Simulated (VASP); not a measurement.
# Al3H in VASP: notebook

Runs on Al3H. Level: PBE. Tasks: single point.

Everything below comes from runs of VASP 6.6.1. Logs are shortened: lines on timing, memory, paths and dates and some standing lists are left out, and cuts for length are marked.

### Step 1. The cell of the first run

The cell holds a slab with vacuum, 4 atoms: a = 2.857 Å, b = 2.857 Å, c = 20.101 Å, α = 90.00°, β = 90.00°, γ = 120.00°.

### Step 2. Single point, PBE (H over (1/6, 2/6) of the surface cell, its height relaxed)

The input, INCAR:

```
SYSTEM = Al3H
PREC = Accurate ; ENCUT = 520
EDIFF = 1E-6 ; ISMEAR = 0
SIGMA = 0.1 ; LREAL = .FALSE.
LASPH = .TRUE. ; NELM = 60
ALGO = Normal ; ISIF = 2
LWAVE = .FALSE. ; LCHARG = .TRUE.
LDIPOL = .TRUE. ; IDIPOL = 3
DIPOL = 0.5 0.5 0.360 ; GGA = PE
LELF = .TRUE. ; LVHAR = .TRUE.
LVACPOTAV = .TRUE. ; NBANDS = 13
```

The input, KPOINTS:

```
Automatic mesh
0
G
  9 9 1
  0 0 0
```

The input, POSCAR:

```
Al3H
1.0
    2.8567582918      0.0000000000      0.0000000000
   -1.4283791459      2.4740252532      0.0000000000
    0.0000000000      0.0000000000     20.1013782055
Al H
3 1
Direct
    0.6666666667      0.3333333333      0.1989913308
    0.3333333334      0.6666666667      0.3134471548
    0.0000000000      0.0000000000      0.4278999240
    0.1666666667      0.3333333333      0.4981989161
```

Potentials or basis: VASP PAW PBE potentials, release 64 (Al, H).

Launch:

```sh
$ cat potpaw_PBE.64/Al/POTCAR potpaw_PBE.64/H/POTCAR > POTCAR
$ mpirun -np 1 vasp_std > vasp.out
```

OUTCAR:

```text
SYSTEM = Al3H
   PREC = Accurate
   ENCUT = 520
   EDIFF = 1E-6
   ISMEAR = 0
   LREAL = .FALSE.
   LASPH = .TRUE.
   NELM = 60
   ISIF = 2
   GGA = PE

 ion  position               nearest neighbor table
   1  0.667  0.333  0.199-   2 2.83   2 2.83   2 2.83
   2  0.333  0.667  0.313-   3 2.83   3 2.83   3 2.83   1 2.83   1 2.83   1 2.83
   3  0.000  0.000  0.428-   4 1.64   2 2.83   2 2.83   2 2.83
   4  0.167  0.333  0.498-   3 1.64

  LATTYP: Found a hexagonal cell.
 ALAT       =     2.8567582918
 C/A-ratio  =     7.0364294603

  Lattice vectors:

 A1 = (   2.8567582918,   0.0000000000,   0.0000000000)
 A2 = (  -1.4283791459,   2.4740252532,   0.0000000000)
 A3 = (   0.0000000000,   0.0000000000,  20.1013782055)

Analysis of symmetry for initial positions (statically):
=====================================================================
 Subroutine PRICEL returns:
 Original cell was already a primitive cell.

 Routine SETGRP: Setting up the symmetry group for a
 hexagonal supercell.

 Subroutine GETGRP returns: Found  2 space group operations
 (whereof  2 operations were pure point group operations)
 out of a pool of 24 trial point group operations.

The static configuration has the point symmetry C_1h.

Analysis of symmetry for dynamics (positions and initial velocities):
=====================================================================
 Subroutine PRICEL returns:
 Original cell was already a primitive cell.

 Routine SETGRP: Setting up the symmetry group for a
 hexagonal supercell.

 Subroutine GETGRP returns: Found  2 space group operations
 (whereof  2 operations were pure point group operations)
 out of a pool of 24 trial point group operations.

The dynamic configuration has the point symmetry C_1h.

 Subroutine INISYM returns: Found  2 space group operations
 (whereof  2 operations are pure point group operations),
 and found     1 'primitive' translations

----------------------------------------------------------------------------------------

                                     Primitive cell

  volume of cell :     142.0704

  direct lattice vectors                    reciprocal lattice vectors
     2.856758292  0.000000000  0.000000000     0.350047116  0.202099796  0.000000000
    -1.428379146  2.474025253  0.000000000     0.000000000  0.404199593  0.000000000
     0.000000000  0.000000000 20.101378206     0.000000000  0.000000000  0.049747833

  length of vectors
     2.856758292  2.856758292 20.101378206     0.404199593  0.404199593  0.049747833

  position of ions in fractional coordinates (direct lattice)
     0.666666667  0.333333333  0.198991331
     0.333333333  0.666666667  0.313447155
     0.000000000  0.000000000  0.427899924
     0.166666667  0.333333333  0.498198916

  ion indices of the primitive-cell ions
   primitive index   ion index
                 1           1
                 2           2
                 3           3
                 4           4

----------------------------------------------------------------------------------------

 KPOINTS: Automatic mesh

Automatic generation of k-mesh.
 Grid dimensions read from file:
 generate k-points for:    9    9    1

 Generating k-lattice:

  Cartesian coordinates                     Fractional coordinates (reciprocal lattice)
     0.038894124  0.022455533  0.000000000     0.111111111  0.000000000  0.000000000
     0.000000000  0.044911066  0.000000000     0.000000000  0.111111111  0.000000000
     0.000000000  0.000000000  0.049747833     0.000000000  0.000000000  1.000000000

  Length of vectors
     0.044911066  0.044911066  0.049747833

  Shift w.r.t. Gamma in fractional coordinates (k-lattice)
     0.000000000  0.000000000  0.000000000

 Subroutine IBZKPT returns following result:
 ===========================================

 Found     25 irreducible k-points:

 Following reciprocal coordinates:
            Coordinates               Weight
  0.000000  0.000000  0.000000      1.000000
  0.111111  0.000000  0.000000      4.000000
  0.000000  0.111111  0.000000      2.000000
  0.222222  0.000000  0.000000      4.000000
  0.000000  0.222222  0.000000      2.000000
  0.333333  0.000000  0.000000      4.000000
[... 16 lines left out ...]
 -0.222222 -0.444444  0.000000      4.000000
  0.444444  0.333333  0.000000      4.000000
   k-points           NKPTS =     25   k-points in BZ     NKDIM =     25   number of bands    NBANDS=     13
   number of dos      NEDOS =    301   number of ions     NIONS =      4
   total plane-waves  NPLWV =  86400
   dimension x,y,z NGX =    24 NGY =   24 NGZ =  150
   dimension x,y,z NGXF=    48 NGYF=   48 NGZF=  300
   ions per type =               3   1
   NGX,Y,Z   is equivalent  to a cutoff of  13.97, 13.97, 12.41 a.u.
   NGXF,Y,Z  is equivalent  to a cutoff of  27.93, 27.93, 24.81 a.u.
 SYSTEM =  Al3H
   PREC   = accura    normal or accurate (medium, high low for compatibility)
   ISTART =      0    job   : 0-new  1-cont  2-samecut
   ICHARG =      2    charge: 1-file 2-atom 10-const
   ISPIN  =      1    spin polarized calculation?
   LNONCOLLINEAR =      F non collinear calculations
   LSORBIT =      F    spin-orbit coupling
   LASPH  =      T    aspherical Exc in radial PAW
   ENCUT  =  520.0 eV  38.22 Ry    6.18 a.u.   5.31  5.31 37.38*2*pi/ulx,y,z
   NELM   =     60;   NELMIN=  2; NELMDL= -5     # of ELM steps
   EDIFF  = 0.1E-05   stopping-criterion for ELM
   LREAL  =      F    real-space projection
   EDIFFG = 0.1E-04   stopping-criterion for IOM
   NSW    =      0    number of steps for IOM
   IBRION =     -1    ionic relax: 0-MD 1-quasi-New 2-CG
   NFREE  =      0    steps in history (QN), initial steepest desc. (CG)
   ISIF   =      2    stress and relaxation
   ISYM   =      2    0-nonsym 1-usesym 2-fastsym
   POTIM  = 0.5000    time-step for ionic-motion
   TEBEG  =    0.0;   TEEND  =   0.0 temperature during run
   PSTRESS=    0.0 pullay stress
   NELECT =      10.0000    total number of electrons
   NUPDOWN=      -1.0000    fix difference up-down
   EMIN   =  10.00;   EMAX   =-10.00  energy-range for DOS
   EFERMI =   0.00;   METHOD = LEGACY
   ISMEAR =     0;   SIGMA  =   0.10  broadening in eV -4-tet -1-fermi 0-gaus
   EFERMI_NEDOS =   21; number of points for ismear=-14 and -15
   IALGO  =     38    algorithm
   IMIX   =      4    mixing-type and parameters
     AMIX     =   0.40;   BMIX     =  1.00
     AMIX_MAG =   1.60;   BMIX_MAG =  1.00
  volume/ion in A,a.u.               =      35.52       239.68
  Fermi-wavevector in a.u.,A,eV,Ry     =   0.675938  1.277338  6.216400  0.456892
  Thomas-Fermi vector in A             =   1.753103
   LORBIT       =      0    0 simple, 1 ext, 2 COOP (PROOUT), +10 PAW based schemes
   GGA     = PE    functional components
   LHFCALC =     F    Hartree Fock is set to
   AEXX    =    0.0000 exact exchange contribution
   IVDW    =     0    specifies the selected vdW correction
   LEPSILON=     F    determine dielectric tensor
   LRPA    =     F    only Hartree local field effects (RPA)
 non-spin polarized calculation
 Gauss-broadening in eV      SIGMA  =   0.10
  energy-cutoff  :      520.00
  volume of cell :      142.07
 maximum number of plane-waves:      3849
 NGX is ok and might be reduce to    24
   NGX = 11   NGY = 11   NGZ = 75

 dipolmoment           0.000000      0.000000     -0.013866 electrons x Angstroem

 number of electron      10.0000001 magnetization

 dipolmoment           0.000000      0.000000      0.042548 electrons x Angstroem

 Free energy of the ion-electron system (eV)
  ---------------------------------------------------
  ext. energy  EPLUGINS =         0.00000000
  ---------------------------------------------------
  free energy    TOTEN  =       -13.39644022 eV

  energy without entropy =      -13.38866875  energy(sigma->0) =      -13.39255449

 E-fermi :  -0.0354     XC(G=0):  -4.6459

 val. band max:       -0.1438147221   @ k =   0.4444   0.3333   0.0000
 cond. band min:       0.0129245063   @ k =  -0.2222   0.1111   0.0000
 fundamental gap:      0.1567392284
 Fermi energy:        -0.0353760164

 k-point     1 :       0.0000    0.0000    0.0000
  band No.  band energies     occupation
      1     -10.7723      2.00000
      2      -9.3180      2.00000
      3      -7.0330      2.00000
      4      -4.2175      2.00000
      5      -0.7144      2.00000
      6       2.5190      0.00000
      7       3.9846      0.00000
      8       5.0756      0.00000
      9       5.4410      0.00000
     10       7.4798      0.00000
     11       7.9492      0.00000
     12      10.1554      0.00000
     13      11.1117      0.00000

 k-point     2 :       0.1111    0.0000    0.0000
  band No.  band energies     occupation
      1     -10.4760      2.00000
      2      -9.0279      2.00000
      3      -6.7539      2.00000
      4      -3.9526      2.00000
      5      -0.4621      2.00000
      6       2.7781      0.00000
      7       4.2753      0.00000
      8       5.3182      0.00000
      9       5.7230      0.00000
     10       7.2419      0.00000
     11       7.7502      0.00000
     12       8.2189      0.00000
     13       8.7795      0.00000

 k-point     3 :       0.0000    0.1111    0.0000
  band No.  band energies     occupation
      1     -10.4759      2.00000
      2      -9.0276      2.00000
      3      -6.7534      2.00000
      4      -3.9510      2.00000
      5      -0.4568      2.00000
      6       2.7850      0.00000
      7       4.2758      0.00000
      8       5.3335      0.00000
      9       5.7263      0.00000
     10       7.3269      0.00000
     11       7.6324      0.00000
     12       8.2166      0.00000
     13       8.7716      0.00000
[... 305 lines left out ...]
 k-point    23 :      -0.2222   -0.4444    0.0000
  band No.  band energies     occupation
      1      -5.3032      2.00000
      2      -4.1995      2.00000
      3      -2.8402      2.00000
      4      -2.3754      2.00000
      5      -0.7828      2.00000
      6      -0.2673      1.99896
      7       0.4071      0.00000
      8       1.4977      0.00000
      9       2.0358      0.00000
     10       3.4412      0.00000
     11       4.5734      0.00000
     12       5.0386      0.00000
     13       7.0655      0.00000

 k-point    24 :       0.4444    0.3333    0.0000
  band No.  band energies     occupation
      1      -5.3067      2.00000
      2      -4.2060      2.00000
      3      -2.8657      2.00000
      4      -2.2227      2.00000
      5      -1.1461      2.00000
      6      -0.1438      1.87486
      7       0.1608      0.00552
      8       1.6860      0.00000
      9       2.2522      0.00000
     10       3.6116      0.00000
     11       4.2929      0.00000
     12       5.5843      0.00000
     13       7.1234      0.00000

 [... further k-points ...]
[... 5 lines left out ...]
  --------------------------------------------------------------------------------------
  -------------------------------------------------------------------------------------
  Total       -0.1870246     -0.0816859      0.0691246      0.0000000     -0.3041728      0.0000000
  in kB       -2.1091419     -0.9212008      0.7795420      0.0000000     -3.4302637      0.0000000
  external PRESSURE =      -0.7502669 kB  Pullay stress =       0.0000000 kB

 VOLUME and BASIS-vectors are now :
 -----------------------------------------------------------------------------
  energy-cutoff  :      520.00
  volume of cell :      142.07
      direct lattice vectors                 reciprocal lattice vectors
     2.856758292  0.000000000  0.000000000     0.350047116  0.202099796  0.000000000
    -1.428379146  2.474025253  0.000000000     0.000000000  0.404199593  0.000000000
     0.000000000  0.000000000 20.101378206     0.000000000  0.000000000  0.049747833

 POSITION                                       TOTAL-FORCE (eV/Angst)
 -----------------------------------------------------------------------------------
      1.42838      0.82468      4.00000        -0.000000      0.033953     -0.141061
      0.00000      1.64935      6.30072         0.000000      0.057604      0.238336
      0.00000      0.00000      8.60138        -0.000000     -0.080760     -0.083906
      0.00000      0.82468     10.01448         0.000000     -0.010798     -0.013369
 -----------------------------------------------------------------------------------
    total drift:                                0.000000      0.000000     -0.000069

  FREE ENERGIE OF THE ION-ELECTRON SYSTEM (eV)
  ---------------------------------------------------
  free  energy   TOTEN  =       -13.3964402197 eV

  energy  without entropy=      -13.3886687514  energy(sigma->0) =      -13.39255449

 vacuum level on the upper side and lower side of the slab         5.033         3.942
```

Wall time 50 s (1 thread of Intel Xeon Platinum 8559C (Emerald Rapids), shared host); peak memory 0.27 GiB.

What came out:

```
Free energy                     : -13.3964 eV
Largest force                   : 0.245 eV/Å
Band gap on the k mesh          : none (metal or under the smearing width)
Work function of the upper face : 5.07 eV
Work function of the lower face : 3.98 eV
```

Forces on the atoms (eV/Å):
```
Al   0.000  0.034 -0.141
Al   0.000  0.058  0.238
Al   0.000 -0.081 -0.084
H    0.000 -0.011 -0.013
```

### Step 3. Single point, PBE (H over (2/6, 1/6) of the surface cell, its height relaxed)

The input, INCAR:

```
PREC     = Accurate       # precision mode
ENCUT    = 520            # plane-wave cutoff, eV
EDIFF    = 1E-6           # SCF threshold, eV
ISMEAR   = 0              # smearing method
SIGMA    = 0.1            # smearing width, eV
LREAL    = F              # projectors in reciprocal space
LASPH    = T              # aspherical terms in the spheres
NELM     = 60             # most SCF steps
ALGO     = Normal         # electronic algorithm
ISIF     = 2              # what is computed and relaxed
LWAVE    = F              # write WAVECAR
LCHARG   = F              # write CHGCAR
LDIPOL   = T            
IDIPOL   = 3            
DIPOL    = 0.5 0.5 0.360
GGA      = PE             # functional
NBANDS   = 13             # bands
```

The input, KPOINTS:

```
Automatic mesh
0
Gamma
  9 9 1
```

The input, POSCAR:

```
Al3H
1.0
    2.8567582918      0.0000000000      0.0000000000
   -1.4283791459      2.4740252532      0.0000000000
    0.0000000000      0.0000000000     20.1013782055
Al H
3 1
Direct
    0.6666666667      0.3333333334      0.1989913308
    0.3333333333      0.6666666666      0.3134471548
    0.0000000000      0.0000000000      0.4278999240
    0.3333333333      0.1666666667      0.4980883351
```

Potentials or basis: VASP PAW PBE potentials, release 64 (Al, H).

Launch:

```sh
$ cat potpaw_PBE.64/Al/POTCAR potpaw_PBE.64/H/POTCAR > POTCAR
$ mpirun -np 1 vasp_std > vasp.out
```

Wall time 43 s (1 thread of Intel Xeon Platinum 8559C (Emerald Rapids), shared host); peak memory 0.27 GiB.

It converged, with:

```
Free energy            : -13.4194 eV
Largest force          : 0.307 eV/Å
Band gap on the k mesh : none (metal or under the smearing width)
```

Forces on the atoms (eV/Å):
```
Al   0.047  0.027 -0.144
Al  -0.017 -0.010  0.306
Al  -0.091 -0.052 -0.144
H    0.061  0.035 -0.018
```

Levels at points of the mesh, in eV from the Fermi level:
```
           k point  band 1  band 2  band 3  band 4  band 5  band 6  band 7  band 8  band 9  band 10
(0.00, 0.00, 0.00)  -10.73   -9.28   -7.00   -4.18   -0.67    2.56    4.02    5.09    5.47     7.51
```

### Step 4. Single point, PBE (H over (0/6, 2/6) of the surface cell, its height relaxed)

The input, INCAR:

```
SYSTEM = Al3H
  ALGO = Normal
  DIPOL = 0.5 0.5 0.359
  EDIFF = 1E-7
  ENCUT = 520
  GGA = PE
  IDIPOL = 3
  ISIF = 2
  ISMEAR = 0
  LASPH = .True.
  LCHARG = .False.
  LDIPOL = .True.
  LREAL = .False.
  LWAVE = .False.
  NBANDS = 13
  NELM = 100
  PREC = Accurate
  SIGMA = 0.1
```

The input, KPOINTS:

```
k-points
0
Gamma
  9 9 1
  0 0 0
```

The input, POSCAR:

```
Al3H
1.0
    2.8567582918      0.0000000000      0.0000000000
   -1.4283791459      2.4740252532      0.0000000000
    0.0000000000      0.0000000000     20.1013782055
Al H
3 1
Direct
    0.6666666667      0.3333333333      0.1989913308
    0.3333333333      0.6666666667      0.3134471548
    0.0000000000      0.0000000000      0.4278999240
    0.0000000000      0.3333333333      0.4946912443
```

Launch:

```sh
$ cat potpaw_PBE.64/Al/POTCAR potpaw_PBE.64/H/POTCAR > POTCAR
$ mpirun -np 1 vasp_std > vasp.out
```

Run time: 70 s. Hardware: 1 thread of Intel Xeon Platinum 8559C (Emerald Rapids), shared host; peak memory 0.28 GiB.

Results (log left out):

* Free energy: -13.4206 eV
* Largest force: 0.298 eV/Å
* Band gap on the k mesh: none (metal or under the smearing width)

Forces in eV/Å, atoms in the order of the input:
```
Al  -0.035  0.023 -0.139
Al   0.048  0.046  0.290
Al   0.088 -0.140 -0.152
H   -0.101  0.071  0.000
```

Levels at points of the mesh, in eV from the Fermi level:
| k point | band 3 | band 4 | band 5 | band 6 | band 7 | band 8 |
| --- | --- | --- | --- | --- | --- | --- |
| (0.00, 0.00, 0.00) | -7.08 | -4.18 | -0.61 | 2.60 | 3.95 | 4.98 |

### Step 5. Summary

```tsv
cell	gap on the mesh (eV)	largest force (eV/Å)
H over (1/6, 2/6) of the surface cell, its height relaxed	none	0.25
H over (2/6, 1/6) of the surface cell, its height relaxed	none	0.31
H over (0/6, 2/6) of the surface cell, its height relaxed	none	0.30
```

Alike in all rows: task single point; level PBE; potentials or basis VASP PAW PBE potentials, release 64 (Al, H); no spin polarisation; k mesh 9 × 9 × 1; cutoff (eV) 520; smearing gaussian 0.1 eV.

Total energies depend on the potentials used, so only differences within one code and one set of settings carry meaning.
